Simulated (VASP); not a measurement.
# VPO4 (Cmcm) in VASP: single point with r2SCAN

Aim: the single point of VPO4 with r2SCAN.

Program: VASP 6.6.1. These are calculated values, not measurements. Logs are shortened: lines on timing, memory, paths and dates and some standing lists are left out, and cuts for length are marked.

### 1 The cell of the first run

The structure is orthorhombic, space group Cmcm (No. 63). The conventional cell has a = 5.232 Å, b = 7.774 Å, c = 6.285 Å, α = 90.00°, β = 90.00°, γ = 90.00°. Within 2.6 Å of V (site symmetry 2/m) lie 6 O at 1.93 to 2.08 Å. Within 2.0 Å of P (site symmetry m2m) lie 4 O at 1.51 to 1.57 Å. Within 2.0 Å of O (site symmetry m) lie 1 P at 1.51 Å and 1 V at 1.93 Å. Within 2.1 Å of O (site symmetry m) lie 1 P at 1.57 Å and 2 V at 2.08 Å.

### 2 Single point, r2SCAN, collinear spin, antiferromagnetic start

The input, POSCAR:

```
VPO4
1.0
    2.6158000000     -3.8869000000      0.0000000000
    2.6158000000      3.8869000000      0.0000000000
    0.0000000000      0.0000000000      6.2847000000
V P O
2 2 8
Direct
    0.0000000000      0.0000000000      0.0000000000
    0.0000000000      0.0000000000      0.5000000000
    0.6490000000      0.3510000000      0.2500000000
    0.3510000000      0.6490000000      0.7500000000
    0.7551000000      0.2449000000      0.0489000000
    0.2449000000      0.7551000000      0.5489000000
    0.2449000000      0.7551000000      0.9511000000
    0.7551000000      0.2449000000      0.4511000000
    0.7756000000      0.7118000000      0.2500000000
    0.2244000000      0.2882000000      0.7500000000
    0.7118000000      0.7756000000      0.7500000000
    0.2882000000      0.2244000000      0.2500000000
```

The input, INCAR.step1:

```
PREC = Accurate
ENCUT = 660
ISMEAR = -1
SIGMA = 0.05
LREAL = F
LASPH = T
NELM = 200
ISPIN = 2
MAGMOM = 2 -2 0 0 0 0 0 0 0 0 0 0
LMAXMIX = 4
NBANDS = 58
GGA = PE
ALGO = Normal
EDIFF = 1E-5
LWAVE = T
LCHARG = F
GGA_COMPAT = F
KPAR = 4
```

The input, INCAR.step2:

```
PREC = Accurate
ENCUT = 660
EDIFF = 1E-6
ISMEAR = -1
SIGMA = 0.05
LREAL = F
LASPH = T
NELM = 200
ALGO = Normal
ISIF = 2
LWAVE = F
LCHARG = F
ISPIN = 2
MAGMOM = 2 -2 0 0 0 0 0 0 0 0 0 0
LORBIT = 11
LMAXMIX = 4
METAGGA = R2SCAN
LMIXTAU = T
NBANDS = 58
ISTART = 1
GGA_COMPAT = F
KPAR = 4
```

The input, KPOINTS:

```
Automatic mesh
0
Gamma
  5 5 4
```

Potentials or basis: VASP PAW PBE potentials, release 64 (V_sv, P, O).

The run is started by

```sh
$ cat potpaw_PBE.64/V_sv/POTCAR potpaw_PBE.64/P/POTCAR potpaw_PBE.64/O/POTCAR > POTCAR
$ cp INCAR.step1 INCAR
$ mpirun -np 4 vasp_std > vasp.out
$ cp INCAR.step2 INCAR
$ mpirun -np 4 vasp_std > vasp.out
```

OUTCAR:

```text
PREC = Accurate
   ENCUT = 660
   EDIFF = 1E-6
   ISMEAR = -1
   LREAL = F
   LASPH = T
   NELM = 200
   ISIF = 2
   ISPIN = 2
   LORBIT = 11
   METAGGA = R2SCAN
   ISTART = 1

 ion  position               nearest neighbor table
   1  0.000  0.000  0.000-   5 1.93   7 1.93   9 2.08  10 2.08  11 2.08  12 2.08
   2  0.000  0.000  0.500-   6 1.93   8 1.93   9 2.08  10 2.08  11 2.08  12 2.08
   3  0.649  0.351  0.250-   5 1.51   8 1.51   9 1.57  12 1.57
   4  0.351  0.649  0.750-   6 1.51   7 1.51  10 1.57  11 1.57
   5  0.755  0.245  0.049-   3 1.51   1 1.93
   6  0.245  0.755  0.549-   4 1.51   2 1.93
   7  0.245  0.755  0.951-   4 1.51   1 1.93
   8  0.755  0.245  0.451-   3 1.51   2 1.93
   9  0.776  0.712  0.250-   3 1.57   2 2.08   1 2.08
  10  0.224  0.288  0.750-   4 1.57   2 2.08   1 2.08
  11  0.712  0.776  0.750-   4 1.57   2 2.08   1 2.08
  12  0.288  0.224  0.250-   3 1.57   2 2.08   1 2.08

  LATTYP: Found a base centered orthorhombic cell.
 ALAT       =     5.2316000000
 B/A-ratio  =     1.4859316462
 C/A-ratio  =     1.2012959706

  Lattice vectors:

 A1 = (   2.6158000000,  -3.8869000000,   0.0000000000)
 A2 = (   2.6158000000,   3.8869000000,   0.0000000000)
 A3 = (   0.0000000000,   0.0000000000,   6.2847000000)

Analysis of symmetry for initial positions (statically):
=====================================================================
 Subroutine PRICEL returns:
 Original cell was already a primitive cell.

 Routine SETGRP: Setting up the symmetry group for a
 base centered orthorhombic supercell.

 Subroutine GETGRP returns: Found  8 space group operations
 (whereof  4 operations were pure point group operations)
 out of a pool of  8 trial point group operations.

The static configuration has the point symmetry C_2h.
 The point group associated with its full space group is D_2h.

Analysis of symmetry for dynamics (positions and initial velocities):
=====================================================================
 Subroutine PRICEL returns:
 Original cell was already a primitive cell.

 Routine SETGRP: Setting up the symmetry group for a
 base centered orthorhombic supercell.

 Subroutine GETGRP returns: Found  8 space group operations
 (whereof  4 operations were pure point group operations)
 out of a pool of  8 trial point group operations.

The dynamic configuration has the point symmetry C_2h.
 The point group associated with its full space group is D_2h.

Analysis of structural, dynamic, and magnetic symmetry:
=====================================================================
 Subroutine PRICEL returns:
 Original cell was already a primitive cell.

 Routine SETGRP: Setting up the symmetry group for a
 base centered orthorhombic supercell.

 Subroutine GETGRP returns: Found  8 space group operations
 (whereof  4 operations were pure point group operations)
 out of a pool of  8 trial point group operations.

The overall configuration has the point symmetry C_2h.
 The point group associated with its full space group is D_2h.

 Subroutine INISYM returns: Found  8 space group operations
 (whereof  4 operations are pure point group operations),
 and found     1 'primitive' translations

----------------------------------------------------------------------------------------

                                     Primitive cell

  volume of cell :     127.7975

  direct lattice vectors                    reciprocal lattice vectors
     2.615800000 -3.886900000  0.000000000     0.191146112 -0.128637217  0.000000000
     2.615800000  3.886900000  0.000000000     0.191146112  0.128637217  0.000000000
     0.000000000  0.000000000  6.284700000     0.000000000  0.000000000  0.159116585

  length of vectors
     4.685125532  4.685125532  6.284700000     0.230400455  0.230400455  0.159116585

  position of ions in fractional coordinates (direct lattice)
     0.000000000  0.000000000  0.000000000
     0.000000000  0.000000000  0.500000000
     0.649000000  0.351000000  0.250000000
     0.351000000  0.649000000  0.750000000
     0.755100000  0.244900000  0.048900000
     0.244900000  0.755100000  0.548900000
     0.244900000  0.755100000  0.951100000
     0.755100000  0.244900000  0.451100000
     0.775600000  0.711800000  0.250000000
     0.224400000  0.288200000  0.750000000
[... 88 lines left out ...]
   NELM   =    200;   NELMIN=  2; NELMDL=  0     # of ELM steps
   EDIFF  = 0.1E-05   stopping-criterion for ELM
   LREAL  =      F    real-space projection
   EDIFFG = 0.1E-04   stopping-criterion for IOM
   NSW    =      0    number of steps for IOM
   IBRION =     -1    ionic relax: 0-MD 1-quasi-New 2-CG
   NFREE  =      0    steps in history (QN), initial steepest desc. (CG)
   ISIF   =      2    stress and relaxation
   ISYM   =      2    0-nonsym 1-usesym 2-fastsym
   POTIM  = 0.5000    time-step for ionic-motion
   TEBEG  =    0.0;   TEEND  =   0.0 temperature during run
   PSTRESS=    0.0 pullay stress
   NELECT =      84.0000    total number of electrons
   NUPDOWN=      -1.0000    fix difference up-down
   EMIN   =  10.00;   EMAX   =-10.00  energy-range for DOS
   EFERMI =   0.00;   METHOD = LEGACY
   ISMEAR =    -1;   SIGMA  =   0.05  broadening in eV -4-tet -1-fermi 0-gaus
   EFERMI_NEDOS =   21; number of points for ismear=-14 and -15
   IALGO  =     38    algorithm
   IMIX   =      4    mixing-type and parameters
     AMIX     =   0.40;   BMIX     =  1.00
     AMIX_MAG =   1.60;   BMIX_MAG =  1.00
  volume/ion in A,a.u.               =      10.65        71.87
  Fermi-wavevector in a.u.,A,eV,Ry     =   1.423400  2.689837 27.566341  2.026069
  Thomas-Fermi vector in A             =   2.544002
   LORBIT       =     11    0 simple, 1 ext, 2 COOP (PROOUT), +10 PAW based schemes
   METAGGA = R2SCAN    functional components
   LHFCALC =     F    Hartree Fock is set to
   AEXX    =    0.0000 exact exchange contribution
   IVDW    =     0    specifies the selected vdW correction
   LEPSILON=     F    determine dielectric tensor
   LRPA    =     F    only Hartree local field effects (RPA)
 spin polarized calculation
  energy-cutoff  :      660.00
  volume of cell :      127.80
 maximum number of plane-waves:      4946
   NGX = 19   NGY = 19   NGZ = 27

 number of electron      84.0000018 magnetization       0.0000000

 number of electron      84.0000018 magnetization      -0.0000000

 Free energy of the ion-electron system (eV)
  ---------------------------------------------------
  ext. energy  EPLUGINS =         0.00000000
  ---------------------------------------------------
  free energy    TOTEN  =      -124.90121489 eV

  energy without entropy =     -124.90117960  energy(sigma->0) =     -124.90119724

 E-fermi :   5.4601     XC(G=0): -11.4225

 val. band max:        4.9698686412   @ k =   0.0000   0.0000   0.5000
 cond. band min:       5.9686881866   @ k =   0.4000   0.4000   0.0000
 fundamental gap:      0.9988195454
 Fermi energy:         5.4601052620

 spin component 1

 k-point     1 :       0.0000    0.0000    0.0000
  band No.  band energies     occupation
      1     -62.8675      1.00000
      2     -60.6245      1.00000
      3     -35.7048      1.00000
      4     -35.6732      1.00000
      5     -35.5882      1.00000
      6     -33.7269      1.00000
[... 1357 lines left out ...]
     53      13.8864      0.00000
     54      13.9059      0.00000

 [... further k-points ...]

 spin component 2

 k-point     1 :       0.0000    0.0000    0.0000
  band No.  band energies     occupation
      1     -62.8675      1.00000
      2     -60.6245      1.00000
      3     -35.7048      1.00000
      4     -35.6732      1.00000
      5     -35.5882      1.00000
      6     -33.7269      1.00000
[... 1357 lines left out ...]
     53      13.8864      0.00000
     54      13.9059      0.00000

 [... further k-points ...]

 [bands above 54 left out]

------------------------ aborting loop because EDIFF is reached ----------------------------------------

  FORCE on cell =-STRESS in cart. coord.  units (eV):
  Direction    XX          YY          ZZ          XY          YZ          ZX
  --------------------------------------------------------------------------------------
  -------------------------------------------------------------------------------------
  Total       -0.1391711      0.2294442      0.7496696      0.0000000      0.0000000      0.0000000
  in kB       -1.7447656      2.8765052      9.3984892      0.0000000      0.0000000      0.0000000
  external PRESSURE =       3.5100763 kB  Pullay stress =       0.0000000 kB

 VOLUME and BASIS-vectors are now :
 -----------------------------------------------------------------------------
  energy-cutoff  :      660.00
  volume of cell :      127.80
      direct lattice vectors                 reciprocal lattice vectors
     2.615800000 -3.886900000  0.000000000     0.191146112 -0.128637217  0.000000000
     2.615800000  3.886900000  0.000000000     0.191146112  0.128637217  0.000000000
     0.000000000  0.000000000  6.284700000     0.000000000  0.000000000  0.159116585

 POSITION                                       TOTAL-FORCE (eV/Angst)
 -----------------------------------------------------------------------------------
      0.00000      0.00000      0.00000        -0.000000     -0.000000     -0.000000
      0.00000      0.00000      3.14235        -0.000000     -0.000000     -0.000000
      2.61580     -1.15830      1.57117        -0.000000      0.560597     -0.000000
      2.61580      1.15830      4.71352        -0.000000     -0.560597     -0.000000
      2.61580     -1.98310      0.30732        -0.000000     -0.107241     -0.222637
      2.61580      1.98310      3.44967        -0.000000      0.107241     -0.222637
      2.61580      1.98310      5.97738        -0.000000      0.107241      0.222637
      2.61580     -1.98310      2.83503        -0.000000     -0.107241      0.222637
      3.89074     -0.24798      1.57117        -0.222355     -0.224728     -0.000000
      1.34086      0.24798      4.71352         0.222355      0.224728     -0.000000
      3.89074      0.24798      4.71352        -0.222355      0.224728     -0.000000
      1.34086     -0.24798      1.57117         0.222355     -0.224728     -0.000000
 -----------------------------------------------------------------------------------
    total drift:                                0.000000     -0.000000      0.000000

  FREE ENERGIE OF THE ION-ELECTRON SYSTEM (eV)
  ---------------------------------------------------
  free  energy   TOTEN  =      -124.9012148865 eV

  energy  without entropy=     -124.9011795955  energy(sigma->0) =     -124.90119724

 total charge

# of ion       s       p       d       tot
------------------------------------------
    1        2.198   6.211   2.852  11.261
    2        2.198   6.211   2.852  11.261
    3        0.901   1.515   0.000   2.416
    4        0.901   1.515   0.000   2.416
    5        1.574   3.656   0.000   5.230
    6        1.574   3.656   0.000   5.230
    7        1.574   3.656   0.000   5.230
    8        1.574   3.656   0.000   5.230
    9        1.559   3.639   0.000   5.197
   10        1.559   3.639   0.000   5.197
   11        1.559   3.639   0.000   5.197
   12        1.559   3.639   0.000   5.197
--------------------------------------------------
tot         18.729  44.632   5.704  69.066

 magnetization (x)

# of ion       s       p       d       tot
------------------------------------------
    1        0.013   0.012   1.830   1.856
    2       -0.013  -0.012  -1.830  -1.856
    3        0.000   0.000   0.000   0.000
    4        0.000   0.000   0.000   0.000
    5       -0.000  -0.010   0.000  -0.010
    6        0.000   0.010   0.000   0.010
    7       -0.000  -0.010   0.000  -0.010
    8        0.000   0.010   0.000   0.010
    9        0.000   0.000   0.000   0.000
   10        0.000   0.000   0.000   0.000
   11        0.000   0.000   0.000   0.000
   12        0.000   0.000   0.000   0.000
--------------------------------------------------
tot          0.000   0.000  -0.000  -0.000
```

It took 6.7 min on 4 MPI ranks of AMD EPYC 9R45 (Zen 5), shared host; peak memory 0.63 GiB.

What came out:

```yaml
Free_energy: -124.9012 eV
Pressure: 0.4 GPa
Largest_force: 0.561 eV/Å
Band_gap_on_the_k_mesh: 1.00 eV (least direct gap 1.06 eV)
Net_moment: 0.00 μB per cell
Site_moments: V +1.86, -1.86; P +0.00; O -0.01, +0.01, +0.00 (each value once) μB
Valence_electrons_inside_the_program's_atomic_spheres: V 11.26; P 2.42; O 5.23, 5.20 (each value once)
```

Forces in eV/Å, atoms in the order of the input:
```
V    0.000  0.000  0.000
V    0.000  0.000  0.000
P    0.000  0.561  0.000
P    0.000 -0.561  0.000
O    0.000 -0.107 -0.223
O    0.000  0.107 -0.223
O    0.000  0.107  0.223
O    0.000 -0.107  0.223
O   -0.222 -0.225  0.000
O    0.222  0.225  0.000
O   -0.222  0.225  0.000
O    0.222 -0.225  0.000
```

Caveat: the PAW data sets were made with another functional, which shifts forces and pressure a little. r2SCAN opens gaps a little over a GGA but as a rule still falls short of measured ones.
